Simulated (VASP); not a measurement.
**Cs2AgBiBr6: what each functional gives, and what it costs**

Aim: compute the gap of Cs2AgBiBr6 from the cheapest level upwards and hold each value against experiment. The levels: LDA, PBEsol, PBE, r2SCAN, TB-mBJ, BLYP, AM05, HSE06, PBE + SOC and TB-mBJ + SOC. The start is a computed cell from the Materials Project.

Method: LDA; plane waves and PAW (Cs_sv, Ag, Bi_d, Br), in the first sound run; inputs show where later runs differ, in VASP 6.6.1.

**Measured values to reproduce.**

For Cs2AgBiBr6, cubic double perovskite (hydrothermal single crystal grown in Ag excess, about 500 um thick, 300 K), “Highly ordered lead-free double perovskite halides by design” (2020, arxiv:2006.15818) gives, by UV-visible absorption, Tauc plot: band gap (indirect gap from Tauc plot of optical absorption, Ag:Bi = 1.15:1 in …) 2.12 eV [Tauc extrapolation of indirect absorption edge; crystal grown with Ag excess; measurement …].

## (1) Starting point

The structure is cubic, space group Fm-3m (No. 225). The conventional cell has a = 11.488 Å, b = 11.488 Å, c = 11.488 Å, α = 90.00°, β = 90.00°, γ = 90.00°. Cs has 12 Br at 4.06 Å nearest. Nearest to Ag lie 6 Br at 2.86 Å. Nearest to Bi lie 6 Br at 2.88 Å. Nearest to Br lie 1 Ag at 2.86 Å and 1 Bi at 2.88 Å and 4 Cs at 4.06 Å. Farther neighbours and most contacts between anions are not listed.

## (2) Bands with LDA, k 2×2×2

Levels along the symmetry lines show where the bands peak and cross; KPOINTS_OPT computes them in the converged potential. LDA, the lowest rung, knows the local density alone.

INCAR reads:

```
SYSTEM = Cs2AgBiBr6
PREC = Accurate
ENCUT = 400
EDIFF = 1E-06
NELM = 100
ISMEAR = 0
SIGMA = 0.02
LREAL = .FALSE.
ALGO = Normal
GGA = CA
NBANDS = 67
LASPH = .TRUE.
LORBIT = 11
LWAVE = .FALSE.
LCHARG = .FALSE.
NCORE = 8
```

POSCAR reads:

```
Cs2AgBiBr6
1.0
    0.0000000000      5.7441480000      5.7441480000
    5.7441480000      0.0000000000      5.7441480000
    5.7441480000      5.7441480000      0.0000000000
Cs Ag Bi Br
2 1 1 6
Direct
    0.7500000000      0.7500000000      0.7500000000
    0.2500000000      0.2500000000      0.2500000000
    0.5000000000      0.5000000000      0.5000000000
    0.0000000000      0.0000000000      0.0000000000
    0.7491940000      0.2508060000      0.2508060000
    0.2508060000      0.2508060000      0.7491940000
    0.2508060000      0.7491940000      0.7491940000
    0.2508060000      0.7491940000      0.2508060000
    0.7491940000      0.2508060000      0.7491940000
    0.7491940000      0.7491940000      0.2508060000
```

KPOINTS reads:

```
Automatic mesh
0
Gamma
2 2 2
0 0 0
```

KPOINTS_OPT reads:

```
Line mode
12
Line-mode
Reciprocal
  0.00000000   0.00000000   0.00000000 GAMMA
  0.50000000   0.00000000   0.50000000 X

  0.50000000   0.00000000   0.50000000 X
  0.50000000   0.25000000   0.75000000 W

  0.50000000   0.25000000   0.75000000 W
  0.37500000   0.37500000   0.75000000 K

  0.37500000   0.37500000   0.75000000 K
  0.00000000   0.00000000   0.00000000 GAMMA

  0.00000000   0.00000000   0.00000000 GAMMA
  0.50000000   0.50000000   0.50000000 L

  0.50000000   0.50000000   0.50000000 L
  0.62500000   0.25000000   0.62500000 U

  0.62500000   0.25000000   0.62500000 U
  0.50000000   0.25000000   0.75000000 W

  0.50000000   0.25000000   0.75000000 W
  0.50000000   0.50000000   0.50000000 L

  0.50000000   0.50000000   0.50000000 L
  0.37500000   0.37500000   0.75000000 K

  0.62500000   0.25000000   0.62500000 U
  0.50000000   0.00000000   0.50000000 X
```

Potentials, in the order of the species: Cs_sv, Ag, Bi_d and Br (PBE family, release 64).

Launch:

```console
mpirun -np 8 vasp_std
```

What it wrote:

```text
[banner, memory and clock lines left out]
running    8 mpi-ranks, on    1 nodes
 distrk:  each k-point on    8 cores,    1 groups
 distr:  one band on    8 cores,    1 groups

 POSCAR found type information on POSCAR CsAgBiBr
 POSCAR found :  4 types and      10 ions
|                                                                             |
|           W    W    AA    RRRRR   N    N  II  N    N   GGGG   !!!           |
|           W    W   A  A   R    R  NN   N  II  NN   N  G    G  !!!           |
|           W    W  A    A  R    R  N N  N  II  N N  N  G       !!!           |
|           W WW W  AAAAAA  RRRRR   N  N N  II  N  N N  G  GGG   !            |
|           WW  WW  A    A  R   R   N   NN  II  N   NN  G    G                |
|           W    W  A    A  R    R  N    N  II  N    N   GGGG   !!!           |
|                                                                             |
|     For optimal performance we recommend to set                             |
|       NCORE = 2 up to number-of-cores-per-socket                            |
|     NCORE specifies how many cores store one orbital (NPAR=cpu/NCORE).      |
|     This setting can greatly improve the performance of VASP for DFT.       |
|     The default, NCORE=1 might be grossly inefficient on modern             |
|     multi-core architectures or massively parallel machines. Do your        |
|     Unfortunately you need to use the default for GW and RPA                |
|     calculations (for HF NCORE is supported but not extensively tested      |
|     yet).                                                                   |
|                                                                             |

|                                                                             |
|               ----> ADVICE to this user running VASP <----                  |
|                                                                             |
|     You enforced a specific xc type in the INCAR file but a different       |
|     [... a line on the potential file left out ...]
|     I HOPE YOU KNOW WHAT YOU ARE DOING!                                     |
|                                                                             |

 LDA part: xc-table for (Slater(with rela. corr.)+CA(PZ))
 , standard interpolation
 POSCAR, INCAR and KPOINTS ok, starting setup
 FFT: planning ... GRIDC
 FFT: planning ... GRID_SOFT
 FFT: planning ... GRID
 WAVECAR not read
 entering main loop
       N       E                     dE             d eps       ncg     rms          rms(c)
DAV:   1     0.593975911648E+03    0.59398E+03   -0.30756E+04   410   0.908E+02
DAV:   2     0.306837536954E+02   -0.56329E+03   -0.53710E+03   483   0.229E+02
DAV:   3    -0.337055575837E+02   -0.64389E+02   -0.63833E+02   497   0.895E+01
DAV:   4    -0.354562853795E+02   -0.17507E+01   -0.17470E+01   468   0.180E+01
DAV:   5    -0.355046641650E+02   -0.48379E-01   -0.48363E-01   548   0.275E+00    0.752E+00
DAV:   6    -0.340058864980E+02    0.14988E+01   -0.22140E+00   505   0.776E+00    0.473E+00
DAV:   7    -0.339101492861E+02    0.95737E-01   -0.10003E+00   500   0.297E+00    0.217E+00
DAV:   8    -0.338984022407E+02    0.11747E-01   -0.84886E-02   473   0.116E+00    0.600E-01
DAV:   9    -0.338956465503E+02    0.27557E-02   -0.79785E-03   508   0.442E-01    0.131E-01
DAV:  10    -0.338958238231E+02   -0.17727E-03   -0.15193E-03   502   0.110E-01    0.763E-02
DAV:  11    -0.338958664906E+02   -0.42667E-04   -0.25764E-04   524   0.760E-02    0.171E-02
DAV:  12    -0.338958589719E+02    0.75188E-05   -0.41111E-05   489   0.377E-02    0.721E-03
DAV:  13    -0.338958593919E+02   -0.42002E-06   -0.67770E-06   532   0.758E-03
   1 F= -.33895859E+02 E0= -.33895859E+02  d E =-.276016E-11
 Start KPOINTS_OPT (optional k-point list driver)
k-point batch [1-3\120]
       N       E                     dE             ncg
DAV:   1    -0.696927163484E+02   -0.59612E+03      426
DAV:   2    -0.173724295034E+04   -0.16676E+04      472
DAV:   3    -0.192468861188E+04   -0.18745E+03      468
DAV:   4    -0.192967540489E+04   -0.49868E+01      465
DAV:   5    -0.192982254772E+04   -0.14714E+00      588
DAV:   6    -0.192982479802E+04   -0.22503E-02      468
DAV:   7    -0.192982494719E+04   -0.14917E-03      625
DAV:   8    -0.192982494797E+04   -0.78297E-06      396
[...]
k-point batch [118-120\120]
       N       E                     dE             ncg
DAV:   1    -0.748498266717E+02   -0.42109E+04      426
DAV:   2    -0.175008022235E+04   -0.16752E+04      491
DAV:   3    -0.193442839425E+04   -0.18435E+03      476
DAV:   4    -0.193938180508E+04   -0.49534E+01      497
DAV:   5    -0.193951736583E+04   -0.13556E+00      572
DAV:   6    -0.193951952074E+04   -0.21549E-02      540
DAV:   7    -0.193951961171E+04   -0.90972E-04      596
DAV:   8    -0.193951961218E+04   -0.46837E-06      484
```

Run time: 95 s. Hardware: 8 MPI ranks of Intel Xeon 6975P-C (Granite Rapids), shared host; peak memory 1.4 GiB; 12 min of CPU time.

Lines that name or quote the potential files are left out of all logs, and their timing lines are given in words.

Parts of OUTCAR (step 2):

```text
ion  position               nearest neighbor table
   1  0.750  0.750  0.750-
   2  0.250  0.250  0.250-
   3  0.500  0.500  0.500-   5 2.86   6 2.86   7 2.86   8 2.86   9 2.86  10 2.86
   4  0.000  0.000  0.000-   5 2.88   6 2.88   7 2.88   8 2.88   9 2.88  10 2.88
   5  0.749  0.251  0.251-   3 2.86   4 2.88
   6  0.251  0.251  0.749-   3 2.86   4 2.88
   7  0.251  0.749  0.749-   3 2.86   4 2.88
   8  0.251  0.749  0.251-   3 2.86   4 2.88
   9  0.749  0.251  0.749-   3 2.86   4 2.88
  10  0.749  0.749  0.251-   3 2.86   4 2.88

  LATTYP: Found a face centered cubic cell.
 ALAT       =    11.4882960000

 Subroutine GETGRP returns: Found 48 space group operations
 (whereof 48 operations were pure point group operations)

The static configuration has the point symmetry O_h .

 Found      3 irreducible k-points:

   k-points           NKPTS =      3   k-points in BZ     NKDIM =      3   number of bands    NBANDS=     67

   dimension x,y,z NGX =    54 NGY =   54 NGZ =   54
   dimension x,y,z NGXF=   108 NGYF=  108 NGZF=  108

   ENCUT  =  400.0 eV  29.40 Ry    5.42 a.u.  13.25 13.25 13.25*2*pi/ulx,y,z

   NELECT =      86.0000    total number of electrons

 k-points in reciprocal lattice and weights: Automatic mesh
   0.00000000  0.00000000  0.00000000       0.125
   0.50000000  0.00000000  0.00000000       0.500
   0.50000000  0.50000000  0.00000000       0.375

 average (electrostatic) potential at core
       1 -49.4992       2 -49.4992       3 -76.5803       4-110.4531       5 -64.0357
       6 -64.0357       7 -64.0357       8 -64.0357       9 -64.0357      10 -64.0357

 E-fermi :   0.5508

 k-point     1 :       0.0000    0.0000    0.0000
  band No.  band energies     occupation
    ...
     39      -0.4673      2.00000
     40      -0.4673      2.00000
     41      -0.4673      2.00000
     42      -0.0948      2.00000
     43      -0.0948      2.00000
     44       2.6414      0.00000
     45       2.6414      0.00000
     46       2.6414      0.00000
     47       3.8311      0.00000
     48       5.0173      0.00000
    ...

 k-point     2 :       0.5000    0.0000    0.0000
  band No.  band energies     occupation
    ...
     39      -0.7588      2.00000
     40      -0.7588      2.00000
     41      -0.7483      2.00000
     42      -0.5688      2.00000
     43      -0.5688      2.00000
     44       1.5969      0.00000
     45       3.9083      0.00000
     46       3.9083      0.00000
     47       5.2051      0.00000
     48       5.3867      0.00000
    ...

 k-point     3 :       0.5000    0.5000    0.0000
  band No.  band energies     occupation
    ...
     39      -0.8336      2.00000
     40      -0.8336      2.00000
     41      -0.4839      2.00000
     42      -0.1000      2.00000
     43       0.4589      2.00000
     44       3.0969      0.00000
     45       3.0969      0.00000
     46       3.4278      0.00000
     47       4.5094      0.00000
     48       5.5285      0.00000
    ...

  Total       -6.3474269     -6.3474269     -6.3474269      0.0000000      0.0000000      0.0000000
  in kB      -26.8288112    -26.8288112    -26.8288112      0.0000000      0.0000000      0.0000000
  external PRESSURE =     -26.8288112 kB  Pullay stress =       0.0000000 kB

  energy-cutoff  :      400.00
  volume of cell :      379.06
      direct lattice vectors                 reciprocal lattice vectors
     0.000000000  5.744148000  5.744148000    -0.087045111  0.087045111  0.087045111
     5.744148000  0.000000000  5.744148000     0.087045111 -0.087045111  0.087045111
     5.744148000  5.744148000  0.000000000     0.087045111  0.087045111 -0.087045111

 POSITION                                       TOTAL-FORCE (eV/Angst)
 -----------------------------------------------------------------------------------
      8.61622      8.61622      8.61622         0.000000     -0.000000      0.000000
      2.87207      2.87207      2.87207         0.000000     -0.000000      0.000000
      5.74415      5.74415      5.74415         0.000000      0.000000      0.000000
      0.00000      0.00000      0.00000         0.000000      0.000000      0.000000
      2.88133      5.74415      5.74415         0.041327      0.000000      0.000000
      5.74415      5.74415      2.88133         0.000000      0.000000      0.041327
      8.60696      5.74415      5.74415        -0.041327      0.000000      0.000000
      5.74415      2.88133      5.74415         0.000000      0.041327      0.000000
      5.74415      8.60696      5.74415         0.000000     -0.041327      0.000000
      5.74415      5.74415      8.60696         0.000000      0.000000     -0.041327
 -----------------------------------------------------------------------------------
    total drift:                                0.000000      0.000000      0.000000

  FREE ENERGIE OF THE ION-ELECTRON SYSTEM (eV)
  ---------------------------------------------------
  free  energy   TOTEN  =       -33.8958593919 eV

  energy  without entropy=      -33.8958593919  energy(sigma->0) =      -33.89585939

 total charge
# of ion       s       p       d       tot
------------------------------------------
    1        1.887   4.665   0.014   6.566
    2        1.887   4.665   0.014   6.566
    3        0.216   0.153   9.321   9.690
    4        1.643   0.917   9.980  12.540
    5        1.603   3.196   0.010   4.809
    6        1.603   3.196   0.010   4.809
    7        1.603   3.196   0.010   4.809
    8        1.603   3.196   0.010   4.809
    9        1.603   3.196   0.010   4.809
   10        1.603   3.196   0.010   4.809
--------------------------------------------------
tot         15.252  29.575  19.389  64.215
```

Spin-orbit coupling is off here; with elements this heavy it splits and shifts levels by tenths of an eV or more. The PAW data sets were made with PBE, though LDA sets exist; this is a small mismatch. At this level the cell is under a tension of 2.7 GPa, so at these settings it is away from equilibrium.

This step gave:

| Item | Value |
| --- | --- |
| SCF cycles | 13 |
| electrons | 86 |
| bands | 67 |
| irreducible k-points | 3 |
| symmetry operations | 48 |
| free energy (TOTEN) | -33.90 eV |
| Fermi energy | 0.5508 eV |
| pressure | -2.683 GPa |
| metallic | no |
| least gap on mesh and path | 1.138 eV |
| least direct gap on mesh and path | 2.110 eV |
| valence top at k | 0.5, 0, 0.5 |
| conduction bottom at k | 0.5, 0, 0 |
| least direct gap at k | 0.5, 0.4091, 0.5909 |

The electronic bands at the labelled points (eV, zero at the valence-band top; v1 is the highest filled band, c1 the lowest empty one):

```csv
point,v4,v3,v2,v1,c1,c2,c3,c4
Γ,-0.93,-0.93,-0.55,-0.55,2.18,2.18,2.18,3.37
0.55 of the way,-1.24,-0.94,-0.81,-0.56,2.46,2.46,2.54,4.24
X,-1.29,-0.94,-0.56,0.00,2.64,2.64,2.97,4.05
0.55 of the way,-1.27,-1.02,-0.81,-0.06,2.51,2.70,2.92,4.54
W,-1.16,-1.16,-1.08,-0.09,2.44,2.82,2.82,4.93
0.55 of the way,-1.24,-1.12,-0.94,-0.14,2.25,2.87,2.98,4.83
K,-1.26,-1.10,-0.85,-0.19,2.16,2.88,3.09,4.76
0.45 of the way,-1.19,-1.06,-1.04,-0.83,1.85,2.52,3.29,4.31
Γ,-0.93,-0.93,-0.55,-0.55,2.18,2.18,2.18,3.37
0.45 of the way,-1.19,-1.00,-0.85,-0.85,1.72,2.73,2.73,3.86
L,-1.22,-1.21,-1.03,-1.03,1.14,3.45,3.45,4.75
0.45 of the way,-1.22,-1.21,-0.98,-0.66,1.46,3.24,3.38,4.95
U,-1.26,-1.10,-0.85,-0.19,2.16,2.88,3.09,4.76
0.55 of the way,-1.23,-1.12,-0.98,-0.12,2.29,2.86,2.95,4.86
W,-1.16,-1.16,-1.08,-0.09,2.44,2.82,2.82,4.93
0.55 of the way,-1.22,-1.18,-1.02,-0.56,1.56,3.19,3.33,5.01
L,-1.22,-1.21,-1.03,-1.03,1.14,3.45,3.45,4.75
0.55 of the way,-1.21,-1.21,-0.96,-0.56,1.59,3.16,3.34,5.03
K,-1.26,-1.10,-0.85,-0.19,2.16,2.88,3.09,4.76
jump to U,-1.26,-1.10,-0.85,-0.19,2.16,2.88,3.09,4.76
0.45 of the way,-1.28,-0.99,-0.68,-0.05,2.44,2.80,2.94,4.32
X,-1.29,-0.94,-0.56,0.00,2.64,2.64,2.97,4.05
```

Of the projections kept (Cs, Ag, Bi, Br), the largest for each band there; the rest of the weight can lie on other orbitals:

```csv
point,v4,v3,v2,v1,c1,c2,c3,c4
Γ,Br 1.00,Br 1.00,Br 0.53,Br 0.53,Bi 0.57,Bi 0.57,Bi 0.57,Br 0.56
X,Br 0.67,Br 1.00,Br 0.53,Br 0.57,Bi 0.57,Bi 0.57,Bi 0.57,Ag 0.53
W,Br 0.96,Br 0.96,Br 0.56,Br 0.58,Br 0.40,Bi 0.56,Bi 0.56,Br 0.47
K,Br 0.80,Br 0.91,Br 0.61,Br 0.58,Bi 0.44,Bi 0.56,Bi 0.51,Br 0.46
Γ,Br 1.00,Br 1.00,Br 0.53,Br 0.53,Bi 0.57,Bi 0.57,Bi 0.57,Br 0.56
L,Br 0.99,Br 1.00,Br 0.73,Br 0.73,Bi 0.50,Bi 0.48,Bi 0.48,Br 0.53
```

The gap is 1.14 eV, indirect, from X to L.

(Part 1 of 6 ends here.)

[Lines on the potential files, build, host, timing and source positions are cut from VASP's logs without a mark.]

[Logs are printed without paths, hosts, clocks, repeated set-up lines and the standing remarks that a program may print on its own settings, such as how far it seeks lower states.]

[Hosts, paths, dates, database ids (printed as entryN), source tags and the programs' standing remarks are cut or masked in the printed files.]

[A measured line is paired with the nearest computed mode of its activity, which favours agreement.]

[In band tables of VASP the shares of atoms and orbitals are scaled to a sum of 1 inside the atoms' spheres.]
